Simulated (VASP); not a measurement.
# NbCo2 (Fd-3m) in VASP: single point with r2SCAN

Aim: the single point of NbCo2 with r2SCAN.

All numbers are computed with VASP 6.6.1; they aren't measurements. Logs are shortened: lines on timing, memory, paths and dates and some standing lists are left out, and cuts for length are marked.

## 1. The cell of the first run

It takes space group Fd-3m (No. 227, cubic). Conventional cell: a = 6.774 Å, b = 6.774 Å, c = 6.774 Å, α = 90.00°, β = 90.00°, γ = 90.00°. Within 3.7 Å of Nb (site symmetry -43m) lie 12 Co at 2.81 Å and 4 Nb at 2.93 Å. Co (site symmetry -3m) has 6 Co at 2.39 Å and 6 Nb at 2.81 Å within 3.2 Å.

## 2. Single point, r2SCAN

The input, POSCAR:

```
NbCo2
1.0
    0.0000000000      3.3870000000      3.3870000000
    3.3870000000      0.0000000000      3.3870000000
    3.3870000000      3.3870000000      0.0000000000
Nb Co
2 4
Direct
    0.0000000000      0.0000000000      0.0000000000
    0.2500000000      0.2500000000      0.2500000000
    0.6250000000      0.6250000000      0.6250000000
    0.1250000000      0.6250000000      0.6250000000
    0.6250000000      0.6250000000      0.1250000000
    0.6250000000      0.1250000000      0.6250000000
```

The input, INCAR.step1:

```
SYSTEM = NbCo2
PREC     = Accurate       ! precision mode
ENCUT    = 520            ! plane-wave cutoff, eV
ISMEAR   = -1             ! smearing method
SIGMA    = 0.05           ! smearing width, eV
LREAL    = .False.        ! projectors in reciprocal space
LASPH    = .True.         ! aspherical terms in the spheres
NELM     = 100            ! most SCF steps
NBANDS   = 40             ! bands
GGA      = PE             ! functional
ALGO     = Normal         ! electronic algorithm
EDIFF    = 1E-4           ! SCF threshold, eV
LWAVE    = .True.         ! write WAVECAR
LCHARG   = .False.        ! write CHGCAR
```

The input, INCAR.step2:

```
SYSTEM = NbCo2
PREC     = Accurate       ! precision mode
ENCUT    = 520            ! plane-wave cutoff, eV
EDIFF    = 1E-7           ! SCF threshold, eV
ISMEAR   = -1             ! smearing method
SIGMA    = 0.05           ! smearing width, eV
LREAL    = .False.        ! projectors in reciprocal space
LASPH    = .True.         ! aspherical terms in the spheres
NELM     = 100            ! most SCF steps
ALGO     = Normal         ! electronic algorithm
ISIF     = 2              ! what is computed and relaxed
LWAVE    = .False.        ! write WAVECAR
LCHARG   = .False.        ! write CHGCAR
METAGGA  = R2SCAN         ! meta-GGA
LMIXTAU  = .True.       
NBANDS   = 40             ! bands
ISTART   = 1
```

The input, KPOINTS:

```
Automatic mesh
0
Gamma
  9 9 9
  0 0 0
```

Potentials or basis: VASP PAW PBE potentials, release 64 (Nb_sv, Co).

Run with:

```sh
> cat potpaw_PBE.64/Nb_sv/POTCAR potpaw_PBE.64/Co/POTCAR > POTCAR
> cp INCAR.step1 INCAR
> mpirun -np 1 vasp_std > vasp.out
> cp INCAR.step2 INCAR
> mpirun -np 1 vasp_std > vasp.out
```

OUTCAR:

```text
SYSTEM = NbCo2
   PREC = Accurate
   ENCUT = 520
   EDIFF = 1E-7
   ISMEAR = -1
   LREAL = .False.
   LASPH = .True.
   NELM = 100
   ISIF = 2
   METAGGA = R2SCAN
   ISTART = 1

 ion  position               nearest neighbor table
   1  0.000  0.000  0.000-   3 2.81   5 2.81   6 2.81   3 2.81   4 2.81   5 2.81   3 2.81   4 2.81
                             6 2.81   4 2.81   5 2.81   6 2.81   2 2.93   2 2.93   2 2.93   2 2.93
   2  0.250  0.250  0.250-   4 2.81   5 2.81   6 2.81   3 2.81   4 2.81   6 2.81   3 2.81   4 2.81
                             5 2.81   3 2.81   5 2.81   6 2.81   1 2.93   1 2.93   1 2.93   1 2.93
   3  0.625  0.625  0.625-   4 2.39   5 2.39   6 2.39   5 2.39   6 2.39   4 2.39   1 2.81   2 2.81
                             1 2.81   2 2.81   1 2.81   2 2.81
   4  0.125  0.625  0.625-   3 2.39   5 2.39   6 2.39   3 2.39   5 2.39   6 2.39   2 2.81   1 2.81
                             1 2.81   2 2.81   2 2.81   1 2.81
   5  0.625  0.625  0.125-   3 2.39   3 2.39   4 2.39   6 2.39   6 2.39   4 2.39   1 2.81   2 2.81
                             1 2.81   2 2.81   1 2.81   2 2.81
   6  0.625  0.125  0.625-   3 2.39   5 2.39   3 2.39   4 2.39   5 2.39   4 2.39   2 2.81   1 2.81
                             2 2.81   2 2.81   1 2.81   1 2.81

  LATTYP: Found a face centered cubic cell.
 ALAT       =     6.7740000000

  Lattice vectors:

 A1 = (   0.0000000000,   3.3870000000,   3.3870000000)
 A2 = (   3.3870000000,   0.0000000000,   3.3870000000)
 A3 = (   3.3870000000,   3.3870000000,   0.0000000000)

Analysis of symmetry for initial positions (statically):
=====================================================================
 Subroutine PRICEL returns:
 Original cell was already a primitive cell.

 Routine SETGRP: Setting up the symmetry group for a
 face centered cubic supercell.

 Subroutine GETGRP returns: Found 48 space group operations
 (whereof 24 operations were pure point group operations)
 out of a pool of 48 trial point group operations.

The static configuration has the point symmetry T_d .
 The point group associated with its full space group is O_h .

Analysis of symmetry for dynamics (positions and initial velocities):
=====================================================================
 Subroutine PRICEL returns:
 Original cell was already a primitive cell.

 Routine SETGRP: Setting up the symmetry group for a
 face centered cubic supercell.

 Subroutine GETGRP returns: Found 48 space group operations
 (whereof 24 operations were pure point group operations)
 out of a pool of 48 trial point group operations.

The dynamic configuration has the point symmetry T_d .
 The point group associated with its full space group is O_h .

 Subroutine INISYM returns: Found 48 space group operations
 (whereof 24 operations are pure point group operations),
 and found     1 'primitive' translations

----------------------------------------------------------------------------------------

                                     Primitive cell

  volume of cell :      77.7098

  direct lattice vectors                    reciprocal lattice vectors
     0.000000000  3.387000000  3.387000000    -0.147623265  0.147623265  0.147623265
     3.387000000  0.000000000  3.387000000     0.147623265 -0.147623265  0.147623265
     3.387000000  3.387000000  0.000000000     0.147623265  0.147623265 -0.147623265

  length of vectors
     4.789941336  4.789941336  4.789941336     0.255690996  0.255690996  0.255690996

  position of ions in fractional coordinates (direct lattice)
     0.000000000  0.000000000  0.000000000
     0.250000000  0.250000000  0.250000000
     0.625000000  0.625000000  0.625000000
     0.125000000  0.625000000  0.625000000
     0.625000000  0.625000000  0.125000000
     0.625000000  0.125000000  0.625000000

  ion indices of the primitive-cell ions
   primitive index   ion index
                 1           1
                 2           2
                 3           3
                 4           4
                 5           5
                 6           6

----------------------------------------------------------------------------------------

 KPOINTS: Automatic mesh

Automatic generation of k-mesh.
 Grid dimensions read from file:
 generate k-points for:    9    9    9

 Generating k-lattice:

  Cartesian coordinates                     Fractional coordinates (reciprocal lattice)
    -0.016402585  0.016402585  0.016402585     0.111111111  0.000000000  0.000000000
     0.016402585 -0.016402585  0.016402585     0.000000000  0.111111111  0.000000000
     0.016402585  0.016402585 -0.016402585     0.000000000  0.000000000  0.111111111

  Length of vectors
     0.028410111  0.028410111  0.028410111

  Shift w.r.t. Gamma in fractional coordinates (k-lattice)
     0.000000000  0.000000000  0.000000000

 Subroutine IBZKPT returns following result:
 ===========================================

 Found     35 irreducible k-points:

 Following reciprocal coordinates:
            Coordinates               Weight
  0.000000  0.000000  0.000000      1.000000
  0.111111  0.000000  0.000000      8.000000
  0.222222  0.000000  0.000000      8.000000
  0.333333  0.000000  0.000000      8.000000
  0.444444  0.000000  0.000000      8.000000
  0.111111  0.111111  0.000000      6.000000
[... 16 lines left out ...]
 -0.333333  0.333333  0.000000     12.000000
  0.444444  0.444444  0.000000      6.000000
 [... further k-points ...]
   k-points           NKPTS =     35   k-points in BZ     NKDIM =     35   number of bands    NBANDS=     40
   number of dos      NEDOS =    301   number of ions     NIONS =      6
   total plane-waves  NPLWV =  46656
   dimension x,y,z NGX =    36 NGY =   36 NGZ =   36
   dimension x,y,z NGXF=    72 NGYF=   72 NGZF=   72
   ions per type =               2   4
   NGX,Y,Z   is equivalent  to a cutoff of  12.49, 12.49, 12.49 a.u.
   NGXF,Y,Z  is equivalent  to a cutoff of  24.99, 24.99, 24.99 a.u.
 SYSTEM =  NbCo2
   PREC   = accura    normal or accurate (medium, high low for compatibility)
   ISTART =      1    job   : 0-new  1-cont  2-samecut
   ICHARG =      0    charge: 1-file 2-atom 10-const
   ISPIN  =      1    spin polarized calculation?
   LNONCOLLINEAR =      F non collinear calculations
   LSORBIT =      F    spin-orbit coupling
   LASPH  =      T    aspherical Exc in radial PAW
   ENCUT  =  520.0 eV  38.22 Ry    6.18 a.u.   8.91  8.91  8.91*2*pi/ulx,y,z
   NELM   =    100;   NELMIN=  2; NELMDL=  0     # of ELM steps
   EDIFF  = 0.1E-06   stopping-criterion for ELM
   LREAL  =      F    real-space projection
   EDIFFG = 0.1E-05   stopping-criterion for IOM
   NSW    =      0    number of steps for IOM
   IBRION =     -1    ionic relax: 0-MD 1-quasi-New 2-CG
   NFREE  =      0    steps in history (QN), initial steepest desc. (CG)
   ISIF   =      2    stress and relaxation
   ISYM   =      2    0-nonsym 1-usesym 2-fastsym
   POTIM  = 0.5000    time-step for ionic-motion
   TEBEG  =    0.0;   TEEND  =   0.0 temperature during run
   PSTRESS=    0.0 pullay stress
   NELECT =      62.0000    total number of electrons
   NUPDOWN=      -1.0000    fix difference up-down
   EMIN   =  10.00;   EMAX   =-10.00  energy-range for DOS
   EFERMI =   0.00;   METHOD = LEGACY
   ISMEAR =    -1;   SIGMA  =   0.05  broadening in eV -4-tet -1-fermi 0-gaus
   EFERMI_NEDOS =   21; number of points for ismear=-14 and -15
   IALGO  =     38    algorithm
   IMIX   =      4    mixing-type and parameters
     AMIX     =   0.40;   BMIX     =  1.00
     AMIX_MAG =   1.60;   BMIX_MAG =  1.00
  volume/ion in A,a.u.               =      12.95        87.40
  Fermi-wavevector in a.u.,A,eV,Ry     =   1.518379  2.869320 31.367890  2.305475
  Thomas-Fermi vector in A             =   2.627508
   LORBIT       =      0    0 simple, 1 ext, 2 COOP (PROOUT), +10 PAW based schemes
   METAGGA = R2SCAN    functional components
   LHFCALC =     F    Hartree Fock is set to
   AEXX    =    0.0000 exact exchange contribution
   IVDW    =     0    specifies the selected vdW correction
   LEPSILON=     F    determine dielectric tensor
   LRPA    =     F    only Hartree local field effects (RPA)
 non-spin polarized calculation
  energy-cutoff  :      520.00
  volume of cell :       77.71
 maximum number of plane-waves:      2121
   NGX = 17   NGY = 17   NGZ = 17

 number of electron      62.0000029 magnetization

 Free energy of the ion-electron system (eV)
  ---------------------------------------------------
  ext. energy  EPLUGINS =         0.00000000
  ---------------------------------------------------
  free energy    TOTEN  =      -102.43054539 eV

  energy without entropy =     -102.35147846  energy(sigma->0) =     -102.39101192

 E-fermi :  11.0429     XC(G=0): -14.3396

 val. band max:       11.0299029023   @ k =  -0.3333   0.1111   0.0000
 cond. band min:      11.0494768812   @ k =   0.4444   0.2222   0.0000
 fundamental gap:      0.0195739788
 Fermi energy:        11.0428608048

 k-point     1 :       0.0000    0.0000    0.0000
  band No.  band energies     occupation
      1     -45.9363      2.00000
      2     -45.7692      2.00000
      3     -21.3907      2.00000
      4     -21.3907      2.00000
      5     -21.3907      2.00000
      6     -20.9984      2.00000
[... 32 lines left out ...]
     39      14.4660      0.00000
     40      14.4660      0.00000

 k-point     2 :       0.1111    0.0000    0.0000
  band No.  band energies     occupation
      1     -45.9325      2.00000
      2     -45.7730      2.00000
      3     -21.3960      2.00000
      4     -21.3960      2.00000
      5     -21.3895      2.00000
      6     -21.0010      2.00000
[... 935 lines left out ...]
     39      13.5029      0.00000
     40      14.3971      0.00000

 k-point    24 :       0.4444    0.4444    0.0000
  band No.  band energies     occupation
      1     -45.8672      2.00000
      2     -45.8383      2.00000
      3     -21.4759      2.00000
      4     -21.4759      2.00000
      5     -21.2324      2.00000
      6     -21.1680      2.00000
[... 32 lines left out ...]
     39      13.8956      0.00000
     40      14.2424      0.00000

 [... further k-points ...]

------------------------ aborting loop because EDIFF is reached ----------------------------------------

  FORCE on cell =-STRESS in cart. coord.  units (eV):
  Direction    XX          YY          ZZ          XY          YZ          ZX
  --------------------------------------------------------------------------------------
  -------------------------------------------------------------------------------------
  Total       -5.0250751     -5.0250751     -5.0250751     -0.0000000     -0.0000000     -0.0000000
  in kB     -103.6042456   -103.6042456   -103.6042456     -0.0000000     -0.0000000     -0.0000000
  external PRESSURE =    -103.6042456 kB  Pullay stress =       0.0000000 kB

 VOLUME and BASIS-vectors are now :
 -----------------------------------------------------------------------------
  energy-cutoff  :      520.00
  volume of cell :       77.71
      direct lattice vectors                 reciprocal lattice vectors
     0.000000000  3.387000000  3.387000000    -0.147623265  0.147623265  0.147623265
     3.387000000  0.000000000  3.387000000     0.147623265 -0.147623265  0.147623265
     3.387000000  3.387000000  0.000000000     0.147623265  0.147623265 -0.147623265

 POSITION                                       TOTAL-FORCE (eV/Angst)
 -----------------------------------------------------------------------------------
      0.00000      0.00000      0.00000         0.000000      0.000000      0.000000
      1.69350      1.69350      1.69350        -0.000000     -0.000000     -0.000000
      4.23375      4.23375      4.23375        -0.000000      0.000000      0.000000
      4.23375      2.54025      2.54025        -0.000000      0.000000      0.000000
      2.54025      2.54025      4.23375         0.000000      0.000000      0.000000
      2.54025      4.23375      2.54025        -0.000000      0.000000      0.000000
 -----------------------------------------------------------------------------------
    total drift:                                0.000000      0.000000      0.000000

  FREE ENERGIE OF THE ION-ELECTRON SYSTEM (eV)
  ---------------------------------------------------
  free  energy   TOTEN  =      -102.4305453938 eV

  energy  without entropy=     -102.3514784556  energy(sigma->0) =     -102.39101192
```

It took 7.7 min on 1 thread of Intel Xeon Platinum 8259CL at 2.50GHz (Skylake/Cascade Lake), shared host; peak memory 0.27 GiB.

What came out:

```yaml
Free_energy: -102.4305 eV
Pressure: -10.4 GPa
Band_gap_on_the_k_mesh: zero (bands 31 and 32 overlap by 0.47 eV)
```

Caveat: the cell stands under tension; the PAW data sets were made with another functional, which shifts forces and pressure a little; the run has no spin polarisation. Spin polarisation is off, so any magnetic state and its effect on volume and gap are missing.
